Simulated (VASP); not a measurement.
# ScPd (Pm-3m) in VASP: single point with r2SCAN

Aim: the single point of ScPd with r2SCAN.

All numbers are computed with VASP 6.6.1; they aren't measurements. Logs are shortened: lines on timing, memory, paths and dates and some standing lists are left out, and cuts for length are marked.

## (1) The cell of the first run

Symmetry: Pm-3m, No. 221, cubic system. Conventional cell: a = 3.283 Å, b = 3.283 Å, c = 3.283 Å, α = 90.00°, β = 90.00°, γ = 90.00°. Within 3.7 Å of Sc (site symmetry m-3m) lie 8 Pd at 2.84 Å and 6 Sc at 3.28 Å. Pd (site symmetry m-3m) has 8 Sc at 2.84 Å and 6 Pd at 3.28 Å within 3.7 Å.

## (2) Single point, r2SCAN

POSCAR reads:

```
ScPd
1.0
    3.2830000000      0.0000000000      0.0000000000
    0.0000000000      3.2830000000      0.0000000000
    0.0000000000      0.0000000000      3.2830000000
Sc Pd
1 1
Direct
    0.5000000000      0.5000000000      0.5000000000
    0.0000000000      0.0000000000      0.0000000000
```

INCAR.step1 reads:

```
SYSTEM = ScPd
PREC     = Accurate       ! precision mode
ENCUT    = 550            ! plane-wave cutoff, eV
ISMEAR   = 0              ! smearing method
SIGMA    = 0.15           ! smearing width, eV
LREAL    = .False.        ! projectors in reciprocal space
LASPH    = .True.         ! aspherical terms in the spheres
NELM     = 120            ! most SCF steps
NBANDS   = 18             ! bands
GGA      = PE             ! functional
ALGO     = Normal         ! electronic algorithm
EDIFF    = 1E-5           ! SCF threshold, eV
LWAVE    = .True.         ! write WAVECAR
LCHARG   = .False.        ! write CHGCAR
GGA_COMPAT= .False.
```

INCAR.step2 reads:

```
SYSTEM = ScPd
PREC     = Accurate       ! precision mode
ENCUT    = 550            ! plane-wave cutoff, eV
EDIFF    = 1E-6           ! SCF threshold, eV
ISMEAR   = 0              ! smearing method
SIGMA    = 0.15           ! smearing width, eV
LREAL    = .False.        ! projectors in reciprocal space
LASPH    = .True.         ! aspherical terms in the spheres
NELM     = 120            ! most SCF steps
ALGO     = Normal         ! electronic algorithm
ISIF     = 2              ! what is computed and relaxed
LWAVE    = .False.        ! write WAVECAR
LCHARG   = .False.        ! write CHGCAR
METAGGA  = R2SCAN         ! meta-GGA
LMIXTAU  = .True.       
NBANDS   = 18             ! bands
ISTART   = 1            
GGA_COMPAT= .False.
```

KPOINTS reads:

```
Automatic mesh
0
Gamma
  16 16 16
  0 0 0
```

Potentials or basis: VASP PAW PBE potentials, release 64 (Sc_sv, Pd).

On the command line:

```
cat potpaw_PBE.64/Sc_sv/POTCAR potpaw_PBE.64/Pd/POTCAR > POTCAR
cp INCAR.step1 INCAR
mpirun -np 1 vasp_std > vasp.out
cp INCAR.step2 INCAR
mpirun -np 1 vasp_std > vasp.out
```

OUTCAR:

```text
SYSTEM = ScPd
   PREC = Accurate
   ENCUT = 550
   EDIFF = 1E-6
   ISMEAR = 0
   LREAL = .False.
   LASPH = .True.
   NELM = 120
   ISIF = 2
   METAGGA = R2SCAN
   ISTART = 1

 ion  position               nearest neighbor table
   1  0.500  0.500  0.500-   2 2.84   2 2.84   2 2.84   2 2.84   2 2.84   2 2.84   2 2.84   2 2.84

   2  0.000  0.000  0.000-   1 2.84   1 2.84   1 2.84   1 2.84   1 2.84   1 2.84   1 2.84   1 2.84

  LATTYP: Found a simple cubic cell.
 ALAT       =     3.2830000000

  Lattice vectors:

 A1 = (   3.2830000000,   0.0000000000,   0.0000000000)
 A2 = (   0.0000000000,   3.2830000000,   0.0000000000)
 A3 = (   0.0000000000,   0.0000000000,   3.2830000000)

Analysis of symmetry for initial positions (statically):
=====================================================================
 Subroutine PRICEL returns:
 Original cell was already a primitive cell.

 Routine SETGRP: Setting up the symmetry group for a
 simple cubic supercell.

 Subroutine GETGRP returns: Found 48 space group operations
 (whereof 48 operations were pure point group operations)
 out of a pool of 48 trial point group operations.

The static configuration has the point symmetry O_h .

Analysis of symmetry for dynamics (positions and initial velocities):
=====================================================================
 Subroutine PRICEL returns:
 Original cell was already a primitive cell.

 Routine SETGRP: Setting up the symmetry group for a
 simple cubic supercell.

 Subroutine GETGRP returns: Found 48 space group operations
 (whereof 48 operations were pure point group operations)
 out of a pool of 48 trial point group operations.

The dynamic configuration has the point symmetry O_h .

 Subroutine INISYM returns: Found 48 space group operations
 (whereof 48 operations are pure point group operations),
 and found     1 'primitive' translations

----------------------------------------------------------------------------------------

                                     Primitive cell

  volume of cell :      35.3845

  direct lattice vectors                    reciprocal lattice vectors
     3.283000000  0.000000000  0.000000000     0.304599452  0.000000000  0.000000000
     0.000000000  3.283000000  0.000000000     0.000000000  0.304599452  0.000000000
     0.000000000  0.000000000  3.283000000     0.000000000  0.000000000  0.304599452

  length of vectors
     3.283000000  3.283000000  3.283000000     0.304599452  0.304599452  0.304599452

  position of ions in fractional coordinates (direct lattice)
     0.500000000  0.500000000  0.500000000
     0.000000000  0.000000000  0.000000000

  ion indices of the primitive-cell ions
   primitive index   ion index
                 1           1
                 2           2

----------------------------------------------------------------------------------------

 KPOINTS: Automatic mesh

Automatic generation of k-mesh.
 Grid dimensions read from file:
 generate k-points for:   16   16   16

 Generating k-lattice:

  Cartesian coordinates                     Fractional coordinates (reciprocal lattice)
     0.019037466  0.000000000  0.000000000     0.062500000  0.000000000  0.000000000
     0.000000000  0.019037466  0.000000000     0.000000000  0.062500000  0.000000000
     0.000000000  0.000000000  0.019037466     0.000000000  0.000000000  0.062500000

  Length of vectors
     0.019037466  0.019037466  0.019037466

  Shift w.r.t. Gamma in fractional coordinates (k-lattice)
     0.000000000  0.000000000  0.000000000

 Subroutine IBZKPT returns following result:
 ===========================================

 Found    165 irreducible k-points:

 Following reciprocal coordinates:
            Coordinates               Weight
  0.000000  0.000000  0.000000      1.000000
  0.062500  0.000000  0.000000      6.000000
  0.125000  0.000000  0.000000      6.000000
  0.187500  0.000000  0.000000      6.000000
  0.250000  0.000000  0.000000      6.000000
  0.312500  0.000000  0.000000      6.000000
[... 16 lines left out ...]
  0.437500  0.125000  0.000000     24.000000
  0.500000  0.125000  0.000000     12.000000
 [... further k-points ...]
   k-points           NKPTS =    165   k-points in BZ     NKDIM =    165   number of bands    NBANDS=     18
   number of dos      NEDOS =    301   number of ions     NIONS =      2
   total plane-waves  NPLWV =  21952
   dimension x,y,z NGX =    28 NGY =   28 NGZ =   28
   dimension x,y,z NGXF=    56 NGYF=   56 NGZF=   56
   ions per type =               1   1
   NGX,Y,Z   is equivalent  to a cutoff of  14.18, 14.18, 14.18 a.u.
   NGXF,Y,Z  is equivalent  to a cutoff of  28.36, 28.36, 28.36 a.u.
 SYSTEM =  ScPd
   PREC   = accura    normal or accurate (medium, high low for compatibility)
   ISTART =      1    job   : 0-new  1-cont  2-samecut
   ICHARG =      0    charge: 1-file 2-atom 10-const
   ISPIN  =      1    spin polarized calculation?
   LNONCOLLINEAR =      F non collinear calculations
   LSORBIT =      F    spin-orbit coupling
   LASPH  =      T    aspherical Exc in radial PAW
   ENCUT  =  550.0 eV  40.42 Ry    6.36 a.u.   6.28  6.28  6.28*2*pi/ulx,y,z
   NELM   =    120;   NELMIN=  2; NELMDL=  0     # of ELM steps
   EDIFF  = 0.1E-05   stopping-criterion for ELM
   LREAL  =      F    real-space projection
   EDIFFG = 0.1E-04   stopping-criterion for IOM
   NSW    =      0    number of steps for IOM
   IBRION =     -1    ionic relax: 0-MD 1-quasi-New 2-CG
   NFREE  =      0    steps in history (QN), initial steepest desc. (CG)
   ISIF   =      2    stress and relaxation
   ISYM   =      2    0-nonsym 1-usesym 2-fastsym
   POTIM  = 0.5000    time-step for ionic-motion
   TEBEG  =    0.0;   TEEND  =   0.0 temperature during run
   PSTRESS=    0.0 pullay stress
   NELECT =      21.0000    total number of electrons
   NUPDOWN=      -1.0000    fix difference up-down
   EMIN   =  10.00;   EMAX   =-10.00  energy-range for DOS
   EFERMI =   0.00;   METHOD = LEGACY
   ISMEAR =     0;   SIGMA  =   0.15  broadening in eV -4-tet -1-fermi 0-gaus
   EFERMI_NEDOS =   21; number of points for ismear=-14 and -15
   IALGO  =     38    algorithm
   IMIX   =      4    mixing-type and parameters
     AMIX     =   0.40;   BMIX     =  1.00
     AMIX_MAG =   1.60;   BMIX_MAG =  1.00
  volume/ion in A,a.u.               =      17.69       119.39
  Fermi-wavevector in a.u.,A,eV,Ry     =   1.375763  2.599816 25.752082  1.892725
  Thomas-Fermi vector in A             =   2.501069
   LORBIT       =      0    0 simple, 1 ext, 2 COOP (PROOUT), +10 PAW based schemes
   METAGGA = R2SCAN    functional components
   LHFCALC =     F    Hartree Fock is set to
   AEXX    =    0.0000 exact exchange contribution
   IVDW    =     0    specifies the selected vdW correction
   LEPSILON=     F    determine dielectric tensor
   LRPA    =     F    only Hartree local field effects (RPA)
 non-spin polarized calculation
 Gauss-broadening in eV      SIGMA  =   0.15
  energy-cutoff  :      550.00
  volume of cell :       35.38
 maximum number of plane-waves:      1064
 NGX is ok and might be reduce to    28
   NGX = 13   NGY = 13   NGZ = 13

 number of electron      21.0000004 magnetization

 Free energy of the ion-electron system (eV)
  ---------------------------------------------------
  ext. energy  EPLUGINS =         0.00000000
  ---------------------------------------------------
  free energy    TOTEN  =       -36.17255672 eV

  energy without entropy =      -36.16030337  energy(sigma->0) =      -36.16643005

 E-fermi :   7.5264     XC(G=0): -12.6231

 val. band max:        7.5236327287   @ k =   0.4375   0.3750   0.3125
 cond. band min:       7.5448885657   @ k =   0.4375   0.3750   0.1250
 fundamental gap:      0.0212558369
 Fermi energy:         7.5264097554

 k-point     1 :       0.0000    0.0000    0.0000
  band No.  band energies     occupation
      1     -44.5715      2.00000
      2     -22.1268      2.00000
      3     -22.1268      2.00000
      4     -22.1268      2.00000
      5       0.3124      2.00000
      6       2.5014      2.00000
[... 10 lines left out ...]
     17      15.4249      0.00000
     18      15.4249      0.00000

 k-point     2 :       0.0625    0.0000    0.0000
  band No.  band energies     occupation
      1     -44.5707      2.00000
      2     -22.1354      2.00000
      3     -22.1263      2.00000
      4     -22.1263      2.00000
      5       0.3831      2.00000
      6       2.5244      2.00000
[... 10 lines left out ...]
     17      15.6314      0.00000
     18      15.6314      0.00000

 k-point     3 :       0.1250    0.0000    0.0000
  band No.  band energies     occupation
      1     -44.5685      2.00000
      2     -22.1598      2.00000
      3     -22.1248      2.00000
      4     -22.1248      2.00000
      5       0.5914      2.00000
      6       2.5916      2.00000
[... 10 lines left out ...]
     17      16.1903      0.00000
     18      16.1903      0.00000

 k-point     4 :       0.1875    0.0000    0.0000
  band No.  band energies     occupation
      1     -44.5652      2.00000
      2     -22.1961      2.00000
      3     -22.1226      2.00000
      4     -22.1226      2.00000
      5       0.9248      2.00000
      6       2.6968      2.00000
[... 375 lines left out ...]
      4     -22.1121      2.00000
      5       2.4099      2.00000
      6       3.1741      2.00000
[... 10 lines left out ...]
     17      18.2733      0.00000
     18      20.3168      0.00000

 k-point    23 :       0.4375    0.1250    0.0000
  band No.  band energies     occupation
      1     -44.5492      2.00000
      2     -22.3344      2.00000
      3     -22.1429      2.00000
      4     -22.1104      2.00000
      5       2.6809      2.00000
      6       3.2850      2.00000
[... 10 lines left out ...]
     17      19.0241      0.00000
     18      20.9861      0.00000

 k-point    24 :       0.5000    0.1250    0.0000
  band No.  band energies     occupation
      1     -44.5485      2.00000
      2     -22.3426      2.00000
      3     -22.1423      2.00000
      4     -22.1099      2.00000
      5       2.7762      2.00000
      6       3.3453      2.00000
[... 10 lines left out ...]
     17      19.4493      0.00000
     18      20.5851      0.00000

 [... further k-points ...]

------------------------ aborting loop because EDIFF is reached ----------------------------------------

  FORCE on cell =-STRESS in cart. coord.  units (eV):
  Direction    XX          YY          ZZ          XY          YZ          ZX
  --------------------------------------------------------------------------------------
  -------------------------------------------------------------------------------------
  Total        0.3896460      0.3896460      0.3896460      0.0000000     -0.0000000      0.0000000
  in kB       17.6428244     17.6428244     17.6428244      0.0000000     -0.0000000      0.0000000
  external PRESSURE =      17.6428244 kB  Pullay stress =       0.0000000 kB

 VOLUME and BASIS-vectors are now :
 -----------------------------------------------------------------------------
  energy-cutoff  :      550.00
  volume of cell :       35.38
      direct lattice vectors                 reciprocal lattice vectors
     3.283000000  0.000000000  0.000000000     0.304599452  0.000000000  0.000000000
     0.000000000  3.283000000  0.000000000     0.000000000  0.304599452  0.000000000
     0.000000000  0.000000000  3.283000000     0.000000000  0.000000000  0.304599452

 POSITION                                       TOTAL-FORCE (eV/Angst)
 -----------------------------------------------------------------------------------
      1.64150      1.64150      1.64150         0.000000      0.000000      0.000000
      0.00000      0.00000      0.00000         0.000000      0.000000      0.000000
 -----------------------------------------------------------------------------------
    total drift:                                0.000000      0.000000      0.000000

  FREE ENERGIE OF THE ION-ELECTRON SYSTEM (eV)
  ---------------------------------------------------
  free  energy   TOTEN  =       -36.1725567206 eV

  energy  without entropy=      -36.1603033708  energy(sigma->0) =      -36.16643005
```

Run time: 10 min. Hardware: 1 thread of Intel Xeon 8481C, shared host; peak memory 0.26 GiB.

Results:

| Quantity | Value |
| --- | --- |
| Free energy | -36.1726 eV |
| Pressure | 1.8 GPa |
| Band gap on the k mesh | zero (an odd number of electrons rules out a gap without spin polarisation) |

Caveat: the PAW data sets were made with another functional, which shifts forces and pressure a little.

The gap in the log of VASP goes by the Fermi energy; the results here count the filled bands.